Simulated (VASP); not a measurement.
# TlCl (Fm-3m): band edges, masses and strain, part 6 of 8

Aim: the gap of TlCl, the masses at its band edges and their response to strain. The start is a computed cell from the Materials Project.

VASP 6.6.1, plane waves and PAW; the level of theory is named at each step.

So far, least gap on mesh and path (eV): step 3 (bands on a dense mesh, LDA) 2.14; step 5 (bands with spin-orbit coupling, LDA, spin-orbit coupling) 1.99; step 8 (bands on the mesh of the strain series, LDA) 2.14.

**10. Bands of the strained cell, strain hydrostatic -0.5 %**

Level of this step: LDA; plane waves and PAW (Tl_d, Cl) (VASP).

The gap is read at the strained, relaxed geometry.

Contents of INCAR:

```
SYSTEM = TlCl
PREC = Accurate
ENCUT = 400
EDIFF = 1E-06
NELM = 100
ISMEAR = 0
SIGMA = 0.02
LREAL = .FALSE.
ALGO = Normal
GGA = CA
NBANDS = 22
LORBIT = 11
LWAVE = .FALSE.
LCHARG = .FALSE.
KPAR = 4
ISIF = 2
```

Contents of POSCAR:

```
TlCl
1.0
    0.0000000000      3.2034532450      3.2034532450
    3.2034532450      0.0000000000      3.2034532450
    3.2034532450      3.2034532450      0.0000000000
Tl Cl
1 1
Direct
    0.0000000000      0.0000000000      0.0000000000
    0.5000000000      0.5000000000      0.5000000000
```

Contents of KPOINTS:

```
Automatic mesh
0
Gamma
8 8 8
0 0 0
```

Contents of KPOINTS_OPT:

```
Line mode
16
Line-mode
Reciprocal
  0.00000000   0.00000000   0.00000000 GAMMA
  0.50000000   0.00000000   0.50000000 X

  0.50000000   0.00000000   0.50000000 X
  0.50000000   0.25000000   0.75000000 W

  0.50000000   0.25000000   0.75000000 W
  0.37500000   0.37500000   0.75000000 K

  0.37500000   0.37500000   0.75000000 K
  0.00000000   0.00000000   0.00000000 GAMMA

  0.00000000   0.00000000   0.00000000 GAMMA
  0.50000000   0.50000000   0.50000000 L

  0.50000000   0.50000000   0.50000000 L
  0.62500000   0.25000000   0.62500000 U

  0.62500000   0.25000000   0.62500000 U
  0.50000000   0.25000000   0.75000000 W

  0.50000000   0.25000000   0.75000000 W
  0.50000000   0.50000000   0.50000000 L

  0.50000000   0.50000000   0.50000000 L
  0.37500000   0.37500000   0.75000000 K

  0.62500000   0.25000000   0.62500000 U
  0.50000000   0.00000000   0.50000000 X
```

Potentials, in the order of the species: Tl_d and Cl (LDA family, release 64).

Command:

```
$ mpirun -np 4 vasp_std
```

The program printed:

```text
[... set-up lines as in an earlier step ...]
 entering main loop
       N       E                     dE             d eps       ncg     rms          rms(c)
DAV:   1     0.886508047124E+02    0.88651E+02   -0.82875E+03  1332   0.637E+02
DAV:   2    -0.327994276164E+01   -0.91931E+02   -0.88163E+02  1554   0.175E+02
DAV:   3    -0.721347669731E+01   -0.39335E+01   -0.39164E+01  1564   0.310E+01
DAV:   4    -0.724544587914E+01   -0.31969E-01   -0.31966E-01  1486   0.326E+00
DAV:   5    -0.724591794363E+01   -0.47206E-03   -0.47206E-03  1582   0.389E-01    0.336E+00
DAV:   6    -0.693062185210E+01    0.31530E+00   -0.50839E-01  1434   0.303E+00    0.203E+00
DAV:   7    -0.691272455070E+01    0.17897E-01   -0.93191E-02  1540   0.106E+00    0.123E+00
DAV:   8    -0.691009255762E+01    0.26320E-02   -0.20573E-02  1468   0.697E-01    0.425E-01
DAV:   9    -0.690900695152E+01    0.10856E-02   -0.17710E-03  1504   0.177E-01    0.205E-01
DAV:  10    -0.690896282645E+01    0.44125E-04   -0.47818E-04  1518   0.877E-02    0.143E-02
DAV:  11    -0.690896098187E+01    0.18446E-05   -0.43490E-05  1594   0.253E-02    0.244E-02
DAV:  12    -0.690896093506E+01    0.46818E-07   -0.29328E-06  1454   0.761E-03
   1 F= -.69089609E+01 E0= -.69089609E+01  d E =-.951003E-25
 Start KPOINTS_OPT (optional k-point list driver)
k-point batch [1-29\160]
       N       E                     dE             ncg
DAV:   1    -0.736141861571E+03   -0.12680E+05     1332
DAV:   2    -0.329538415982E+04   -0.25592E+04     1536
DAV:   3    -0.338586947645E+04   -0.90485E+02     1610
DAV:   4    -0.338658144894E+04   -0.71197E+00     1434
DAV:   5    -0.338659262550E+04   -0.11177E-01     1650
DAV:   6    -0.338659285786E+04   -0.23235E-03     1538
DAV:   7    -0.338659286362E+04   -0.57682E-05     1620
DAV:   8    -0.338659286376E+04   -0.13578E-06     1042
[...]
k-point batch [146-160\160]
       N       E                     dE             ncg
DAV:   1     0.725517194458E+04   -0.89892E+04      692
DAV:   2     0.600396585105E+04   -0.12512E+04      786
DAV:   3     0.595936655402E+04   -0.44599E+02      822
DAV:   4     0.595900367694E+04   -0.36288E+00      758
DAV:   5     0.595899818022E+04   -0.54967E-02      886
DAV:   6     0.595899807060E+04   -0.10962E-03      760
DAV:   7     0.595899806769E+04   -0.29034E-05      902
DAV:   8     0.595899806762E+04   -0.69024E-07      552
```

The job ended after 25 s (4 MPI ranks of Intel Xeon 6975P-C (Granite Rapids), shared host; peak memory 0.72 GiB).

Parts of OUTCAR (step 10):

```text
   NELECT =      20.0000    total number of electrons

 E-fermi :   1.6374

 k-point     1 :       0.0000    0.0000    0.0000
  band No.  band energies     occupation
    ...
      6      -8.2828      2.00000
      7      -2.6761      2.00000
      8      -0.4131      2.00000
      9      -0.4131      2.00000
     10      -0.4131      2.00000
     11       8.2668      0.00000
     12       8.2668      0.00000
     13       8.2668      0.00000
     14      10.1919      0.00000
     15      10.1919      0.00000
    ...

  Total       -0.9525566     -0.9525566     -0.9525566      0.0000000     -0.0000000     -0.0000000
  in kB      -23.2121956    -23.2121956    -23.2121956      0.0000000     -0.0000000     -0.0000000
  external PRESSURE =     -23.2121956 kB  Pullay stress =       0.0000000 kB

 POSITION                                       TOTAL-FORCE (eV/Angst)
 -----------------------------------------------------------------------------------
      0.00000      0.00000      0.00000        -0.000000     -0.000000      0.000000
      3.20345      3.20345      3.20345         0.000000      0.000000     -0.000000
 -----------------------------------------------------------------------------------
    total drift:                                0.000000      0.000000      0.000000

  FREE ENERGIE OF THE ION-ELECTRON SYSTEM (eV)
  ---------------------------------------------------
  free  energy   TOTEN  =        -6.9089609351 eV

  energy  without entropy=       -6.9089609351  energy(sigma->0) =       -6.90896094

[... 9 parts as in an earlier step ...]

[... 8 further parts left out ...]
```

Numbers from this step:

```yaml
bands: 22
fermi_energy: 1.637 eV
pressure: -2.321 GPa
least_gap_on_mesh_and_path: 2.091 eV
least_direct_gap_on_mesh_and_path: 2.091 eV
```

The electronic bands at the labelled points (eV, zero at the valence-band top; v1 is the highest filled band, c1 the lowest empty one):

| point | v4 | v3 | v2 | v1 | c1 | c2 | c3 | c4 |
| --- | --- | --- | --- | --- | --- | --- | --- | --- |
| Γ | -4.17 | -1.91 | -1.91 | -1.91 | 6.77 | 6.77 | 6.77 | 8.69 |
| 0.53 of the way | -4.57 | -2.17 | -2.17 | -1.20 | 3.76 | 6.01 | 6.01 | 6.82 |
| X | -3.66 | -3.23 | -2.40 | -2.40 | 4.81 | 6.08 | 6.08 | 6.15 |
| 0.47 of the way | -4.03 | -3.12 | -2.51 | -1.72 | 4.79 | 5.19 | 5.25 | 7.49 |
| W | -4.30 | -2.82 | -2.82 | -0.96 | 4.17 | 4.83 | 4.83 | 9.58 |
| 0.47 of the way | -4.34 | -2.94 | -2.51 | -1.12 | 4.16 | 4.78 | 5.08 | 8.58 |
| K | -4.39 | -3.00 | -2.15 | -1.42 | 4.14 | 4.77 | 5.40 | 7.94 |
| 0.47 of the way | -4.84 | -2.28 | -1.71 | -0.61 | 3.26 | 4.93 | 5.20 | 9.52 |
| Γ | -4.17 | -1.91 | -1.91 | -1.91 | 6.77 | 6.77 | 6.77 | 8.69 |
| 0.47 of the way | -4.73 | -1.83 | -1.83 | -1.09 | 4.12 | 5.51 | 5.51 | 8.34 |
| L | -5.20 | -1.73 | -1.73 | 0.00 | 2.09 | 4.55 | 4.55 | 9.08 |
| 0.47 of the way | -4.98 | -2.22 | -1.87 | -0.53 | 2.78 | 4.71 | 4.81 | 9.28 |
| U | -4.39 | -3.00 | -2.15 | -1.42 | 4.14 | 4.77 | 5.40 | 7.94 |
| 0.47 of the way | -4.35 | -2.96 | -2.45 | -1.17 | 4.16 | 4.78 | 5.13 | 8.45 |
| W | -4.30 | -2.82 | -2.82 | -0.96 | 4.17 | 4.83 | 4.83 | 9.58 |
| 0.53 of the way | -4.91 | -2.29 | -2.00 | -0.60 | 2.94 | 4.75 | 4.86 | 9.52 |
| L | -5.20 | -1.73 | -1.73 | 0.00 | 2.09 | 4.55 | 4.55 | 9.08 |
| 0.47 of the way | -4.98 | -2.22 | -1.87 | -0.53 | 2.78 | 4.71 | 4.81 | 9.28 |
| K | -4.39 | -3.00 | -2.15 | -1.42 | 4.14 | 4.77 | 5.40 | 7.94 |
| jump to U | -4.39 | -3.00 | -2.15 | -1.42 | 4.14 | 4.77 | 5.40 | 7.94 |
| 0.47 of the way | -3.97 | -3.16 | -2.32 | -2.02 | 4.79 | 5.10 | 5.84 | 7.01 |
| X | -3.66 | -3.23 | -2.40 | -2.40 | 4.81 | 6.08 | 6.08 | 6.15 |

Of the projections kept (Tl, Cl), the largest for each band there; the rest of the weight can lie on other orbitals:

| point | v4 | v3 | v2 | v1 | c1 | c2 | c3 | c4 |
| --- | --- | --- | --- | --- | --- | --- | --- | --- |
| Γ | Tl 0.88 | Cl 0.98 | Cl 0.98 | Cl 0.98 | Tl 0.91 | Tl 0.91 | Tl 0.91 | Tl 1.00 |
| X | Tl 0.99 | Cl 0.89 | Cl 0.94 | Cl 0.94 | Cl 0.61 | Tl 0.69 | Tl 0.69 | Tl 1.00 |
| W | Tl 0.81 | Cl 0.91 | Cl 0.91 | Cl 0.73 | Tl 0.92 | Cl 0.53 | Cl 0.53 | Tl 0.92 |
| K | Tl 0.78 | Cl 0.90 | Cl 0.94 | Cl 0.65 | Tl 0.63 | Cl 0.57 | Tl 0.78 | Tl 0.92 |
| Γ | Tl 0.88 | Cl 0.98 | Cl 0.98 | Cl 0.98 | Tl 0.91 | Tl 0.91 | Tl 0.91 | Tl 1.00 |
| L | Tl 0.72 | Cl 0.96 | Cl 0.96 | Cl 0.62 | Tl 0.81 | Tl 1.00 | Tl 1.00 | Tl 0.54 |

The electronic bands as a text plot (rows in eV, shown from -5.2 to 8.1 only):

```
    7.8 | ++            +                      +
    7.3 |   +      +                                          +
    6.7 |++  ++   +              +++                           +
    6.2 |  +++++++              +  ++                          ++
    5.6 | +       ++    +     +++   ++         +             ++ +
    5.0 |  +     +++++++++++++        ++    ++++++++++     ++++++
    4.5 |       +   ++         +     +  ++++++       +++++++  +
    3.9 |   ++++      ++++    +       +       ++++++         +
    3.4 |                 +  +               +      +       +
    2.8 |                  ++          +    +        ++    +
    2.3 |                               ++++           ++++
    1.7 |
    1.2 |
    0.6 |
    0.1 |                                ***           ***
   -0.5 |                  ***         **   *        **   **
   -1.0 |   **      **** **   **     **      ** *****       **
   -1.6 |***  *    *    *  ******* **********  *      *****   *
   -2.2 |**********     ***  ********      ******   ***   *******
   -2.7 |       *  ***** ****                ** *****       **
   -3.3 |        ****   *                      *              ***
   -3.8 |       ****                                           **
   -4.4 |*******    ******     *******        *******        **
   -4.9 |                 *****       ********       ********
         Γ       X    W  K        Γ      L     U  W     L   K|U X
```

The path shows a direct gap of 2.09 eV (valence top at L, conduction bottom at L).

**11. Strained cell, atoms relaxed, strain hydrostatic 0.5 %**

INCAR: that of step 10 with these lines changed.

```diff
@@ -10,3 +10,3 @@
 GGA = CA
-NBANDS = 22
+NBANDS = 16
 LORBIT = 11
@@ -15,2 +15,5 @@
 KPAR = 4
+IBRION = 2
+NSW = 30
 ISIF = 2
+EDIFFG = -0.003
```

Contents of POSCAR:

```
TlCl
1.0
    0.0000000000      3.2356487550      3.2356487550
    3.2356487550      0.0000000000      3.2356487550
    3.2356487550      3.2356487550      0.0000000000
Tl Cl
1 1
Direct
    0.0000000000      0.0000000000      0.0000000000
    0.5000000000      0.5000000000      0.5000000000
```

KPOINTS is that of step 10.

Command:

```
$ mpirun -np 4 vasp_std
```

The program printed:

```text
[... set-up lines as in an earlier step ...]
 entering main loop
       N       E                     dE             d eps       ncg     rms          rms(c)
DAV:   1     0.775510082974E+02    0.77551E+02   -0.86260E+03   992   0.866E+02
DAV:   2    -0.422264374365E+01   -0.81774E+02   -0.80059E+02  1168   0.198E+02
DAV:   3    -0.721601395981E+01   -0.29934E+01   -0.29882E+01  1080   0.350E+01
DAV:   4    -0.723757264606E+01   -0.21559E-01   -0.21557E-01  1312   0.347E+00
[...]
DAV:  10    -0.687799140054E+01   -0.11938E-03   -0.27671E-04  1136   0.873E-02    0.226E-02
DAV:  11    -0.687797290568E+01    0.18495E-04   -0.13537E-04  1112   0.516E-02    0.112E-02
DAV:  12    -0.687797304573E+01   -0.14005E-06   -0.87831E-06  1168   0.172E-02
   1 F= -.68779730E+01 E0= -.68779730E+01  d E =-.687797E+01
[...]
reached required accuracy - stopping structural energy minimisation
```

It took 6 s on 4 MPI ranks; peak memory 0.57 GiB; 19 s of CPU time.

OUTCAR, selected parts (step 11):

```text
  Total       -1.1828218     -1.1828218     -1.1828218      0.0000000      0.0000000     -0.0000000
  in kB      -27.9715031    -27.9715031    -27.9715031      0.0000000      0.0000000     -0.0000000
  external PRESSURE =     -27.9715031 kB  Pullay stress =       0.0000000 kB

 POSITION                                       TOTAL-FORCE (eV/Angst)
 -----------------------------------------------------------------------------------
      0.00000      0.00000      0.00000         0.000000      0.000000      0.000000
      3.23565      3.23565      3.23565        -0.000000     -0.000000     -0.000000
 -----------------------------------------------------------------------------------
    total drift:                                0.000000      0.000000      0.000000

  FREE ENERGIE OF THE ION-ELECTRON SYSTEM (eV)
  ---------------------------------------------------
  free  energy   TOTEN  =        -6.8779730457 eV

  energy  without entropy=       -6.8779730457  energy(sigma->0) =       -6.87797305

[... 2 parts as in an earlier step ...]

[... 2 further parts left out ...]
[key lines of the parts left out:]
E-fermi :   1.3145
```

The forces vanish from the start, and no atom moves.

**12. Bands of the strained cell, strain hydrostatic 0.5 %**

INCAR: that of step 11 with these lines changed.

```diff
@@ -10,3 +10,3 @@
 GGA = CA
-NBANDS = 16
+NBANDS = 22
 LORBIT = 11
@@ -15,5 +15,2 @@
 KPAR = 4
-IBRION = 2
-NSW = 30
 ISIF = 2
-EDIFFG = -0.003
```

POSCAR is that of step 11.

KPOINTS is that of step 11.

KPOINTS_OPT is that of step 10.

Command:

```
$ mpirun -np 4 vasp_std
```

The program printed:

```text
[... set-up lines as in an earlier step ...]
 entering main loop
       N       E                     dE             d eps       ncg     rms          rms(c)
DAV:   1     0.859715245273E+02    0.85972E+02   -0.81735E+03  1332   0.629E+02
DAV:   2    -0.329835443734E+01   -0.89270E+02   -0.85106E+02  1550   0.171E+02
DAV:   3    -0.720502932800E+01   -0.39067E+01   -0.38904E+01  1566   0.304E+01
DAV:   4    -0.723739798109E+01   -0.32369E-01   -0.32365E-01  1486   0.328E+00
[...]
DAV:  10    -0.687797277851E+01    0.83167E-04   -0.69226E-04  1480   0.103E-01    0.181E-02
DAV:  11    -0.687797350124E+01   -0.72273E-06   -0.33674E-05  1602   0.229E-02    0.278E-02
DAV:  12    -0.687797328026E+01    0.22097E-06   -0.23339E-06  1448   0.683E-03
   1 F= -.68779733E+01 E0= -.68779733E+01  d E =-.297639E-32
 Start KPOINTS_OPT (optional k-point list driver)
k-point batch [1-29\160]
       N       E                     dE             ncg
DAV:   1    -0.100146736220E+04   -0.13247E+05     1372
DAV:   2    -0.341869235293E+04   -0.24172E+04     1566
DAV:   3    -0.350780121169E+04   -0.89109E+02     1592
DAV:   4    -0.350850649915E+04   -0.70529E+00     1470
DAV:   5    -0.350851723443E+04   -0.10735E-01     1644
DAV:   6    -0.350851745187E+04   -0.21743E-03     1494
DAV:   7    -0.350851745738E+04   -0.55096E-05     1674
DAV:   8    -0.350851745751E+04   -0.12808E-06     1048
[...]
k-point batch [146-160\160]
       N       E                     dE             ncg
DAV:   1     0.659223975700E+04   -0.93930E+04      708
DAV:   2     0.532955356875E+04   -0.12627E+04      804
DAV:   3     0.528342598422E+04   -0.46128E+02      838
DAV:   4     0.528305132582E+04   -0.37466E+00      766
DAV:   5     0.528304561962E+04   -0.57062E-02      884
DAV:   6     0.528304550419E+04   -0.11543E-03      766
DAV:   7     0.528304550095E+04   -0.32381E-05      918
DAV:   8     0.528304550087E+04   -0.81171E-07      542
```

Elapsed: 27 s, on 4 MPI ranks; peak memory 0.65 GiB; 1.7 min of CPU time.

Parts of OUTCAR (step 12):

```text
  Total       -1.1837916     -1.1837916     -1.1837916     -0.0000000      0.0000000     -0.0000000
  in kB      -27.9944362    -27.9944362    -27.9944362     -0.0000000      0.0000000     -0.0000000
  external PRESSURE =     -27.9944362 kB  Pullay stress =       0.0000000 kB

 POSITION                                       TOTAL-FORCE (eV/Angst)
 -----------------------------------------------------------------------------------
      0.00000      0.00000      0.00000        -0.000000     -0.000000     -0.000000
      3.23565      3.23565      3.23565         0.000000      0.000000      0.000000
 -----------------------------------------------------------------------------------
    total drift:                                0.000000      0.000000      0.000000

  FREE ENERGIE OF THE ION-ELECTRON SYSTEM (eV)
  ---------------------------------------------------
  free  energy   TOTEN  =        -6.8779732803 eV

  energy  without entropy=       -6.8779732803  energy(sigma->0) =       -6.87797328

[... 2 parts as in an earlier step ...]

[... 1 further part left out ...]
[key lines of the parts left out:]
E-fermi :   1.3450
```

Electronic bands along the path, in eV, zero at the valence-band top; v1 is the highest filled band, c1 the lowest empty one:

| point | v4 | v3 | v2 | v1 | c1 | c2 | c3 | c4 |
| --- | --- | --- | --- | --- | --- | --- | --- | --- |
| Γ | -4.10 | -1.75 | -1.75 | -1.75 | 6.70 | 6.70 | 6.70 | 8.75 |
| 0.47 of the way | -4.45 | -1.95 | -1.95 | -1.01 | 3.88 | 6.03 | 6.03 | 7.11 |
| X | -3.60 | -3.01 | -2.22 | -2.22 | 4.80 | 6.03 | 6.03 | 6.26 |
| 0.53 of the way | -3.98 | -2.88 | -2.35 | -1.47 | 4.78 | 4.99 | 5.19 | 7.74 |
| W | -4.18 | -2.62 | -2.62 | -0.89 | 4.21 | 4.84 | 4.84 | 9.58 |
| 0.53 of the way | -4.22 | -2.75 | -2.27 | -1.09 | 4.19 | 4.79 | 5.14 | 8.47 |
| K | -4.25 | -2.79 | -1.98 | -1.32 | 4.17 | 4.77 | 5.39 | 7.98 |
| 0.47 of the way | -4.69 | -2.10 | -1.57 | -0.56 | 3.32 | 4.97 | 5.23 | 9.49 |
| Γ | -4.10 | -1.75 | -1.75 | -1.75 | 6.70 | 6.70 | 6.70 | 8.75 |
| 0.47 of the way | -4.59 | -1.69 | -1.69 | -1.01 | 4.14 | 5.52 | 5.52 | 8.37 |
| L | -5.02 | -1.59 | -1.59 | 0.00 | 2.19 | 4.60 | 4.60 | 9.05 |
| 0.47 of the way | -4.81 | -2.05 | -1.72 | -0.49 | 2.85 | 4.74 | 4.85 | 9.27 |
| U | -4.25 | -2.79 | -1.98 | -1.32 | 4.17 | 4.77 | 5.39 | 7.98 |
| 0.47 of the way | -4.22 | -2.75 | -2.27 | -1.09 | 4.19 | 4.79 | 5.14 | 8.47 |
| W | -4.18 | -2.62 | -2.62 | -0.89 | 4.21 | 4.84 | 4.84 | 9.58 |
| 0.53 of the way | -4.75 | -2.12 | -1.85 | -0.56 | 3.01 | 4.77 | 4.89 | 9.51 |
| L | -5.02 | -1.59 | -1.59 | 0.00 | 2.19 | 4.60 | 4.60 | 9.05 |
| 0.47 of the way | -4.81 | -2.05 | -1.72 | -0.49 | 2.85 | 4.74 | 4.85 | 9.27 |
| K | -4.25 | -2.79 | -1.98 | -1.32 | 4.17 | 4.77 | 5.39 | 7.98 |
| jump to U | -4.25 | -2.79 | -1.98 | -1.32 | 4.17 | 4.77 | 5.39 | 7.98 |
| 0.47 of the way | -3.87 | -2.94 | -2.15 | -1.88 | 4.79 | 5.11 | 5.81 | 7.06 |
| X | -3.60 | -3.01 | -2.22 | -2.22 | 4.80 | 6.03 | 6.03 | 6.26 |

Of the projections kept (Tl, Cl), the largest for each band there; the rest of the weight can lie on other orbitals:

| point | v4 | v3 | v2 | v1 | c1 | c2 | c3 | c4 |
| --- | --- | --- | --- | --- | --- | --- | --- | --- |
| Γ | Tl 0.89 | Cl 0.98 | Cl 0.98 | Cl 0.98 | Tl 0.91 | Tl 0.91 | Tl 0.91 | Tl 1.00 |
| X | Tl 0.99 | Cl 0.89 | Cl 0.94 | Cl 0.94 | Cl 0.60 | Tl 0.69 | Tl 0.69 | Tl 1.00 |
| W | Tl 0.83 | Cl 0.91 | Cl 0.91 | Cl 0.75 | Tl 0.92 | Cl 0.52 | Cl 0.52 | Tl 0.93 |
| K | Tl 0.80 | Cl 0.90 | Cl 0.95 | Cl 0.67 | Tl 0.64 | Cl 0.56 | Tl 0.78 | Tl 0.92 |
| Γ | Tl 0.89 | Cl 0.98 | Cl 0.98 | Cl 0.98 | Tl 0.91 | Tl 0.91 | Tl 0.91 | Tl 1.00 |
| L | Tl 0.74 | Cl 0.97 | Cl 0.97 | Cl 0.63 | Tl 0.82 | Tl 1.00 | Tl 1.00 | Tl 0.53 |

The electronic bands as a text plot (rows in eV, shown from -5.0 to 8.2 only):

```
    7.9 | ++            +                      +             +
    7.4 |   +      +                                          +
    6.8 |+   ++   +              +++                           +
    6.3 |++++  +++              ++ ++                           +
    5.7 | +  +++  +           +++    +                        +++
    5.2 |  +       +++ ++++ +++     + ++     +++++ ++      +++ +
    4.6 |       +++++++++++++  +     +  +++++++++++++++++++++++++
    4.1 |   ++++     +++++    +               ++++++         +
    3.5 |                 +  +        +      +      +       +
    3.0 |                  ++          +    +        +     +
    2.4 |                               ++++          +++++
    1.9 |
    1.3 |
    0.8 |
    0.2 |                                **             *
   -0.3 |                  ***         **  **        *** ***
   -0.9 |   **       *** **   **      *      ** *****       *
   -1.4 |***  *     *   *  ******  **********  *      *****  **
   -2.0 |***********    ***  ********      ******   ***   *******
   -2.5 |       *  **********                ********       **
   -3.1 |        ***                                          ***
   -3.6 |       ****                                           **
   -4.2 |*******    ******      *****         ******         **
   -4.7 |                 ******     *********      *********
         Γ       X    W  K        Γ      L     U  W     L   K|U X
```

On this path the gap is direct, 2.19 eV, with the valence top at L and the conduction bottom at L.

[end of part 6 of 8]

[Lines on the potential files, build, host, timing and source positions are cut from VASP's logs without a mark.]

[Logs are printed without paths, hosts, clocks, repeated set-up lines and the standing remarks that a program may print on its own settings, such as how far it seeks lower states.]

[Hosts, paths, dates, database ids (printed as entryN), source tags and the programs' standing remarks are cut or masked in the printed files.]

[In band tables of VASP the shares of atoms and orbitals are scaled to a sum of 1 inside the atoms' spheres.]

[Gaps and slopes under strain along one axis are those of the sampled path and mesh points; where strain splits equal valleys, another of them can be the edge.]
